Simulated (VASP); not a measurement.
# BaPdO3 (Pm-3m) in VASP: further runs

The runs below take BaPdO3 through single point, with r2SCAN+D3(BJ).

Program: VASP 6.6.1. These are calculated values, not measurements. Logs are shortened: lines on timing, memory, paths and dates and some standing lists are left out, and cuts for length are marked.

**1. The cell of the first run**

The structure is cubic, space group Pm-3m (No. 221). Conventional cell: a = 4.128 Å, b = 4.128 Å, c = 4.128 Å, α = 90.00°, β = 90.00°, γ = 90.00°. Ba (site symmetry m-3m) has 12 O at 2.92 Å and 8 Pd at 3.58 Å within 3.8 Å. Within 2.7 Å of Pd (site symmetry m-3m) lie 6 O at 2.06 Å. O (site symmetry 4/mmm) has 2 Pd at 2.06 Å within 2.7 Å.

**2. Single point, r2SCAN+D3(BJ)**

POSCAR reads:

```
BaPdO3
1.0
    4.1282670000      0.0000000000      0.0000000000
    0.0000000000      4.1282670000      0.0000000000
    0.0000000000      0.0000000000      4.1282670000
Ba Pd O
1 1 3
Direct
    0.0000000000      0.0000000000      0.0000000000
    0.5000000000      0.5000000000      0.5000000000
    0.0000000000      0.5000000000      0.5000000000
    0.5000000000      0.0000000000      0.5000000000
    0.5000000000      0.5000000000      0.0000000000
```

INCAR.step1 reads:

```
SYSTEM = BaPdO3
PREC     = Accurate       ! precision mode
ENCUT    = 520            ! plane-wave cutoff, eV
ISMEAR   = 1              ! smearing method
SIGMA    = 0.3            ! smearing width, eV
LREAL    = .FALSE.        ! projectors in reciprocal space
LASPH    = .TRUE.         ! aspherical terms in the spheres
NELM     = 100            ! most SCF steps
NBANDS   = 27             ! bands
GGA      = PE             ! functional
ALGO     = Normal         ! electronic algorithm
EDIFF    = 1E-4           ! SCF threshold, eV
LWAVE    = .TRUE.         ! write WAVECAR
LCHARG   = .FALSE.        ! write CHGCAR
```

INCAR.step2 reads:

```
SYSTEM = BaPdO3
PREC     = Accurate       ! precision mode
ENCUT    = 520            ! plane-wave cutoff, eV
EDIFF    = 1E-6           ! SCF threshold, eV
ISMEAR   = 1              ! smearing method
SIGMA    = 0.3            ! smearing width, eV
LREAL    = .FALSE.        ! projectors in reciprocal space
LASPH    = .TRUE.         ! aspherical terms in the spheres
NELM     = 100            ! most SCF steps
ALGO     = Normal         ! electronic algorithm
ISIF     = 2              ! what is computed and relaxed
LWAVE    = .FALSE.        ! write WAVECAR
LCHARG   = .TRUE.         ! write CHGCAR
METAGGA  = R2SCAN         ! meta-GGA
LMIXTAU  = .TRUE.       
IVDW     = 12             ! dispersion correction
VDW_S6   = 1.0          
VDW_S8   = 0.78981345   
VDW_A1   = 0.49484001   
VDW_A2   = 5.73083694   
LELF     = .TRUE.         ! ELF
LVHAR    = .TRUE.       
NBANDS   = 27             ! bands
ISTART   = 1
```

KPOINTS reads:

```
regular mesh
0
G
  5 5 5
  0 0 0
```

Potentials or basis: VASP PAW PBE potentials, release 64 (Ba_sv, Pd, O).

Run with:

```bash
$ cat potpaw_PBE.64/Ba_sv/POTCAR potpaw_PBE.64/Pd/POTCAR potpaw_PBE.64/O/POTCAR > POTCAR
$ cp INCAR.step1 INCAR
$ mpirun -np 1 vasp_std > vasp.out
$ cp INCAR.step2 INCAR
$ mpirun -np 1 vasp_std > vasp.out
```

OUTCAR:

```text
SYSTEM = BaPdO3
   PREC = Accurate
   ENCUT = 520
   EDIFF = 1E-6
   ISMEAR = 1
   LREAL = .FALSE.
   LASPH = .TRUE.
   NELM = 100
   ISIF = 2
   METAGGA = R2SCAN
   IVDW = 12
   ISTART = 1
 IVDW          = 12

 ion  position               nearest neighbor table
   1  0.000  0.000  0.000-   3 2.92   4 2.92   5 2.92   3 2.92   4 2.92   3 2.92   5 2.92   3 2.92
                             4 2.92   5 2.92   4 2.92   5 2.92   2 3.58   2 3.58   2 3.58   2 3.58
   2  0.500  0.500  0.500-   3 2.06   4 2.06   5 2.06   5 2.06   4 2.06   3 2.06   1 3.58   1 3.58
                             1 3.58   1 3.58   1 3.58   1 3.58   1 3.58   1 3.58
   3  0.000  0.500  0.500-   2 2.06   2 2.06   1 2.92   1 2.92   1 2.92   1 2.92
   4  0.500  0.000  0.500-   2 2.06   2 2.06   1 2.92   1 2.92   1 2.92   1 2.92
   5  0.500  0.500  0.000-   2 2.06   2 2.06   1 2.92   1 2.92   1 2.92   1 2.92

  LATTYP: Found a simple cubic cell.
 ALAT       =     4.1282670000

  Lattice vectors:

 A1 = (   4.1282670000,   0.0000000000,   0.0000000000)
 A2 = (   0.0000000000,   4.1282670000,   0.0000000000)
 A3 = (   0.0000000000,   0.0000000000,   4.1282670000)

Analysis of symmetry for initial positions (statically):
=====================================================================
 Subroutine PRICEL returns:
 Original cell was already a primitive cell.

 Routine SETGRP: Setting up the symmetry group for a
 simple cubic supercell.

 Subroutine GETGRP returns: Found 48 space group operations
 (whereof 48 operations were pure point group operations)
 out of a pool of 48 trial point group operations.

The static configuration has the point symmetry O_h .

Analysis of symmetry for dynamics (positions and initial velocities):
=====================================================================
 Subroutine PRICEL returns:
 Original cell was already a primitive cell.

 Routine SETGRP: Setting up the symmetry group for a
 simple cubic supercell.

 Subroutine GETGRP returns: Found 48 space group operations
 (whereof 48 operations were pure point group operations)
 out of a pool of 48 trial point group operations.

The dynamic configuration has the point symmetry O_h .

 Subroutine INISYM returns: Found 48 space group operations
 (whereof 48 operations are pure point group operations),
 and found     1 'primitive' translations

----------------------------------------------------------------------------------------

                                     Primitive cell

  volume of cell :      70.3564

  direct lattice vectors                    reciprocal lattice vectors
     4.128267000  0.000000000  0.000000000     0.242232394  0.000000000  0.000000000
     0.000000000  4.128267000  0.000000000     0.000000000  0.242232394  0.000000000
     0.000000000  0.000000000  4.128267000     0.000000000  0.000000000  0.242232394

  length of vectors
     4.128267000  4.128267000  4.128267000     0.242232394  0.242232394  0.242232394

  position of ions in fractional coordinates (direct lattice)
     0.000000000  0.000000000  0.000000000
     0.500000000  0.500000000  0.500000000
     0.000000000  0.500000000  0.500000000
     0.500000000  0.000000000  0.500000000
     0.500000000  0.500000000  0.000000000

  ion indices of the primitive-cell ions
   primitive index   ion index
                 1           1
                 2           2
                 3           3
                 4           4
                 5           5

----------------------------------------------------------------------------------------

 KPOINTS: regular mesh

Automatic generation of k-mesh.
 Grid dimensions read from file:
 generate k-points for:    5    5    5

 Generating k-lattice:

  Cartesian coordinates                     Fractional coordinates (reciprocal lattice)
     0.048446479  0.000000000  0.000000000     0.200000000  0.000000000  0.000000000
     0.000000000  0.048446479  0.000000000     0.000000000  0.200000000  0.000000000
     0.000000000  0.000000000  0.048446479     0.000000000  0.000000000  0.200000000

  Length of vectors
     0.048446479  0.048446479  0.048446479

  Shift w.r.t. Gamma in fractional coordinates (k-lattice)
     0.000000000  0.000000000  0.000000000

 Subroutine IBZKPT returns following result:
 ===========================================

 Found     10 irreducible k-points:

 Following reciprocal coordinates:
            Coordinates               Weight
  0.000000  0.000000  0.000000      1.000000
  0.200000  0.000000  0.000000      6.000000
  0.400000  0.000000  0.000000      6.000000
  0.200000  0.200000  0.000000     12.000000
  0.400000  0.200000  0.000000     24.000000
  0.400000  0.400000  0.000000     12.000000
  0.200000  0.200000  0.200000      8.000000
  0.400000  0.200000  0.200000     24.000000
  0.400000  0.400000  0.200000     24.000000
  0.400000  0.400000  0.400000      8.000000
   k-points           NKPTS =     10   k-points in BZ     NKDIM =     10   number of bands    NBANDS=     27
   number of dos      NEDOS =    301   number of ions     NIONS =      5
   total plane-waves  NPLWV =  32768
   dimension x,y,z NGX =    32 NGY =   32 NGZ =   32
   dimension x,y,z NGXF=    64 NGYF=   64 NGZF=   64
   ions per type =               1   1   3
   NGX,Y,Z   is equivalent  to a cutoff of  12.89, 12.89, 12.89 a.u.
   NGXF,Y,Z  is equivalent  to a cutoff of  25.77, 25.77, 25.77 a.u.
 SYSTEM =  BaPdO3
   PREC   = accura    normal or accurate (medium, high low for compatibility)
   ISTART =      1    job   : 0-new  1-cont  2-samecut
   ICHARG =      0    charge: 1-file 2-atom 10-const
   ISPIN  =      1    spin polarized calculation?
   LNONCOLLINEAR =      F non collinear calculations
   LSORBIT =      F    spin-orbit coupling
   LASPH  =      T    aspherical Exc in radial PAW
   ENCUT  =  520.0 eV  38.22 Ry    6.18 a.u.   7.68  7.68  7.68*2*pi/ulx,y,z
   NELM   =    100;   NELMIN=  2; NELMDL=  0     # of ELM steps
   EDIFF  = 0.1E-05   stopping-criterion for ELM
   LREAL  =      F    real-space projection
   EDIFFG = 0.1E-04   stopping-criterion for IOM
   NSW    =      0    number of steps for IOM
   IBRION =     -1    ionic relax: 0-MD 1-quasi-New 2-CG
   NFREE  =      0    steps in history (QN), initial steepest desc. (CG)
   ISIF   =      2    stress and relaxation
   ISYM   =      2    0-nonsym 1-usesym 2-fastsym
   POTIM  = 0.5000    time-step for ionic-motion
   TEBEG  =    0.0;   TEEND  =   0.0 temperature during run
   PSTRESS=    0.0 pullay stress
   NELECT =      38.0000    total number of electrons
   NUPDOWN=      -1.0000    fix difference up-down
   EMIN   =  10.00;   EMAX   =-10.00  energy-range for DOS
   EFERMI =   0.00;   METHOD = LEGACY
   ISMEAR =     1;   SIGMA  =   0.30  broadening in eV -4-tet -1-fermi 0-gaus
   EFERMI_NEDOS =   21; number of points for ismear=-14 and -15
   IALGO  =     38    algorithm
   IMIX   =      4    mixing-type and parameters
     AMIX     =   0.40;   BMIX     =  1.00
     AMIX_MAG =   1.60;   BMIX_MAG =  1.00
  volume/ion in A,a.u.               =      14.07        94.96
  Fermi-wavevector in a.u.,A,eV,Ry     =   1.333219  2.519419 24.183997  1.777474
  Thomas-Fermi vector in A             =   2.462094
   LORBIT       =      0    0 simple, 1 ext, 2 COOP (PROOUT), +10 PAW based schemes
   METAGGA = R2SCAN    functional components
   LHFCALC =     F    Hartree Fock is set to
   AEXX    =    0.0000 exact exchange contribution
   IVDW    =    12    specifies the selected vdW correction
   LEPSILON=     F    determine dielectric tensor
   LRPA    =     F    only Hartree local field effects (RPA)
 non-spin polarized calculation
 Methfessel and Paxton  Order N= 1 SIGMA  =   0.30
  energy-cutoff  :      520.00
  volume of cell :       70.36
 maximum number of plane-waves:      1908
 NGX is ok and might be reduce to    32
   NGX = 15   NGY = 15   NGZ = 15

 number of electron      38.0000021 magnetization

 Free energy of the ion-electron system (eV)
  ---------------------------------------------------
  ext. energy  EPLUGINS =         0.00000000
  ---------------------------------------------------
  free energy    TOTEN  =       -74.65716344 eV

  energy without entropy =      -74.61653341  energy(sigma->0) =      -74.64362009

 E-fermi :   3.0916     XC(G=0): -11.6487

 val. band max:        3.0628484042   @ k =   0.4000   0.0000   0.0000
 cond. band min:       3.1632080964   @ k =   0.4000   0.4000   0.0000
 fundamental gap:      0.1003596922
 Fermi energy:         3.0916374312

 k-point     1 :       0.0000    0.0000    0.0000
  band No.  band energies     occupation
      1     -22.7411      2.00000
      2     -15.1240      2.00000
      3     -14.4693      2.00000
      4     -14.4692      2.00000
      5      -7.4573      2.00000
      6      -7.4573      2.00000
[... 19 lines left out ...]
     26      11.5646      0.00000
     27      11.5646      0.00000

 k-point     2 :       0.2000    0.0000    0.0000
  band No.  band energies     occupation
      1     -22.7150      2.00000
      2     -15.1182      2.00000
      3     -14.4615      2.00000
      4     -14.4514      2.00000
      5      -7.4171      2.00000
      6      -7.4171      2.00000
[... 19 lines left out ...]
     26      11.9466      0.00000
     27      11.9466      0.00000

 k-point     3 :       0.4000    0.0000    0.0000
  band No.  band energies     occupation
      1     -22.6720      2.00000
      2     -15.1695      2.00000
      3     -14.4489      2.00000
      4     -14.3460      2.00000
      5      -7.3499      2.00000
      6      -7.3499      2.00000
[... 174 lines left out ...]
      1     -22.6034      2.00000
      2     -14.7134      2.00000
      3     -14.4290      2.00000
      4     -14.4034      2.00000
      5      -7.6697      2.00000
      6      -7.6633      2.00000
[... 19 lines left out ...]
     26      12.9771      0.00000
     27      15.4484      0.00000

 k-point    10 :       0.4000    0.4000    0.4000
  band No.  band energies     occupation
      1     -22.5774      2.00000
      2     -14.4912      2.00000
      3     -14.3765      2.00000
      4     -14.3765      2.00000
      5      -7.8942      2.00000
      6      -7.8942      2.00000
[... 19 lines left out ...]
     26      12.8286      0.00000
     27      15.7161      0.00000

------------------------ aborting loop because EDIFF is reached ----------------------------------------

 Edisp (eV)   -0.56701

 E8    (eV) :    -0.2009

  FORCE on cell =-STRESS in cart. coord.  units (eV):
  Direction    XX          YY          ZZ          XY          YZ          ZX
  --------------------------------------------------------------------------------------
  -------------------------------------------------------------------------------------
  Total      -2.94269    -2.94269    -2.94269    -0.00000    -0.00000     0.00000
  in kB     -67.01192   -67.01192   -67.01192    -0.00000    -0.00000     0.00000
  external pressure =      -67.01 kB  Pullay stress =        0.00 kB

 VOLUME and BASIS-vectors are now :
 -----------------------------------------------------------------------------
  energy-cutoff  :      520.00
  volume of cell :       70.36
      direct lattice vectors                 reciprocal lattice vectors
     4.128267000  0.000000000  0.000000000     0.242232394  0.000000000  0.000000000
     0.000000000  4.128267000  0.000000000     0.000000000  0.242232394  0.000000000
     0.000000000  0.000000000  4.128267000     0.000000000  0.000000000  0.242232394

 POSITION                                       TOTAL-FORCE (eV/Angst)
 -----------------------------------------------------------------------------------
      0.00000      0.00000      0.00000         0.000000      0.000000      0.000000
      2.06413      2.06413      2.06413         0.000000      0.000000      0.000000
      0.00000      2.06413      2.06413         0.000000      0.000000      0.000000
      2.06413      0.00000      2.06413         0.000000      0.000000      0.000000
      2.06413      2.06413      0.00000         0.000000      0.000000      0.000000
 -----------------------------------------------------------------------------------
    total drift:                                0.000000     -0.000000     -0.000000

  FREE ENERGIE OF THE ION-ELECTRON SYSTEM (eV)
  ---------------------------------------------------
  free  energy   TOTEN  =       -75.2241714047 eV

  energy  without entropy=      -75.1835413766  energy(sigma->0) =      -75.21062806
```

Run time: 98 s. Hardware: 1 thread of AMD EPYC 7R13 (Zen 3), shared host; peak memory 0.17 GiB.

What came out:

- Free energy: -75.2242 eV
- Pressure: -6.7 GPa
- Band gap on the k mesh: zero (band 19 reaches 3.29 eV, above the bottom of band 20 at 2.42 eV)
- Dispersion energy per atom: -0.113 eV

Caveat: the PAW data sets were made with another functional, which shifts forces and pressure a little; spin-orbit coupling is left out, which moves the levels of the heavy elements; pairwise dispersion overbinds metals, which lowers pressure and volume.

**3. Single point, r2SCAN+D3(BJ)**

POSCAR is that of step 2.

INCAR.step1 reads:

```
SYSTEM = BaPdO3
PREC = Accurate
ENCUT = 520
ISMEAR = 1
SIGMA = 0.2
LREAL = .False.
LASPH = .True.
NELM = 60
NBANDS = 27
GGA = PE
ALGO = Normal
EDIFF = 1E-4
LWAVE = .True.
LCHARG = .False.
```

INCAR.step2 reads:

```
SYSTEM = BaPdO3
PREC = Accurate
ENCUT = 520
EDIFF = 1E-7
ISMEAR = 1
SIGMA = 0.2
LREAL = .False.
LASPH = .True.
NELM = 60
ALGO = Normal
ISIF = 2
LWAVE = .False.
LCHARG = .False.
METAGGA = R2SCAN
LMIXTAU = .True.
IVDW = 12
VDW_S6 = 1.0
VDW_S8 = 0.78981345
VDW_A1 = 0.49484001
VDW_A2 = 5.73083694
NBANDS = 27
ISTART = 1
```

KPOINTS reads:

```
regular mesh
0
Gamma
  5 5 5
  0 0 0
```

Potentials or basis: VASP PAW PBE potentials, release 64 (Ba_sv, Pd, O).

Run with:

```bash
$ cat potpaw_PBE.64/Ba_sv/POTCAR potpaw_PBE.64/Pd/POTCAR potpaw_PBE.64/O/POTCAR > POTCAR
$ cp INCAR.step1 INCAR
$ mpirun -np 1 vasp_std > vasp.out
$ cp INCAR.step2 INCAR
$ mpirun -np 1 vasp_std > vasp.out
```

It used 110 s of CPU time on 1 thread of AMD EPYC 7R13 Processor (Zen 3), with other jobs on the host.

The run converged. Its results:

| Property | Result |
| --- | --- |
| Free energy | -75.2133 eV |
| Pressure | -6.8 GPa |
| Band gap on the k mesh | zero (band 19 reaches 3.28 eV, above the bottom of band 20 at 2.42 eV) |
| Dispersion energy per atom | -0.113 eV |

Levels at points of the mesh, in eV from the Fermi level:
```
           k point  band 17  band 18  band 19  band 20  band 21  band 22
(0.00, 0.00, 0.00)    -1.29    -1.29    -0.65    -0.65    -0.65     5.43
```

Caveat: the PAW data sets were made with another functional, which shifts forces and pressure a little; spin-orbit coupling is left out, which moves the levels of the heavy elements; pairwise dispersion overbinds metals, which lowers pressure and volume.

**4. Single point, r2SCAN+D3(BJ)**

POSCAR is that of step 3.

INCAR.step1 reads:

```
SYSTEM = BaPdO3
PREC     = Accurate       ! precision mode
ENCUT    = 520            ! plane-wave cutoff, eV
ISMEAR   = 1              ! smearing method
SIGMA    = 0.1            ! smearing width, eV
LREAL    = .FALSE.        ! projectors in reciprocal space
LASPH    = .TRUE.         ! aspherical terms in the spheres
NELM     = 80             ! most SCF steps
NBANDS   = 27             ! bands
GGA      = PE             ! functional
ALGO     = Normal         ! electronic algorithm
EDIFF    = 1E-4           ! SCF threshold, eV
LWAVE    = .TRUE.         ! write WAVECAR
LCHARG   = .FALSE.        ! write CHGCAR
```

INCAR.step2 reads:

```
SYSTEM = BaPdO3
PREC     = Accurate       ! precision mode
ENCUT    = 520            ! plane-wave cutoff, eV
EDIFF    = 1E-7           ! SCF threshold, eV
ISMEAR   = 1              ! smearing method
SIGMA    = 0.1            ! smearing width, eV
LREAL    = .FALSE.        ! projectors in reciprocal space
LASPH    = .TRUE.         ! aspherical terms in the spheres
NELM     = 80             ! most SCF steps
ALGO     = Normal         ! electronic algorithm
ISIF     = 2              ! what is computed and relaxed
LWAVE    = .FALSE.        ! write WAVECAR
LCHARG   = .FALSE.        ! write CHGCAR
METAGGA  = R2SCAN         ! meta-GGA
LMIXTAU  = .TRUE.       
IVDW     = 12             ! dispersion correction
VDW_S6   = 1.0          
VDW_S8   = 0.78981345   
VDW_A1   = 0.49484001   
VDW_A2   = 5.73083694   
NBANDS   = 27             ! bands
ISTART   = 1
```

KPOINTS reads:

```
Automatic mesh
0
G
  5 5 5
  0 0 0
```

Run with:

```bash
$ cat potpaw_PBE.64/Ba_sv/POTCAR potpaw_PBE.64/Pd/POTCAR potpaw_PBE.64/O/POTCAR > POTCAR
$ cp INCAR.step1 INCAR
$ mpirun -np 1 vasp_std > vasp.out
$ cp INCAR.step2 INCAR
$ mpirun -np 1 vasp_std > vasp.out
```

It used 110 s of CPU time on 1 thread of AMD EPYC 7R13 Processor (Zen 3) (shared host).

It converged, with:

```
Free energy                : -75.2065 eV
Pressure                   : -6.9 GPa
Band gap on the k mesh     : zero (band 19 reaches 3.28 eV, above the bottom of band 20 at 2.42 eV)
Dispersion energy per atom : -0.113 eV
```

Levels at points of the mesh, in eV from the Fermi level:
| k point | band 16 | band 17 | band 18 | band 19 | band 20 | band 21 | band 22 | band 23 |
| --- | --- | --- | --- | --- | --- | --- | --- | --- |
| (0.00, 0.00, 0.00) | -1.26 | -1.26 | -1.26 | -0.62 | -0.62 | -0.62 | 5.47 | 5.47 |

Caveat: the PAW data sets were made with another functional, which shifts forces and pressure a little; spin-orbit coupling is left out, which moves the levels of the heavy elements; pairwise dispersion overbinds metals, which lowers pressure and volume.

(Continued in part 2 of 2.)
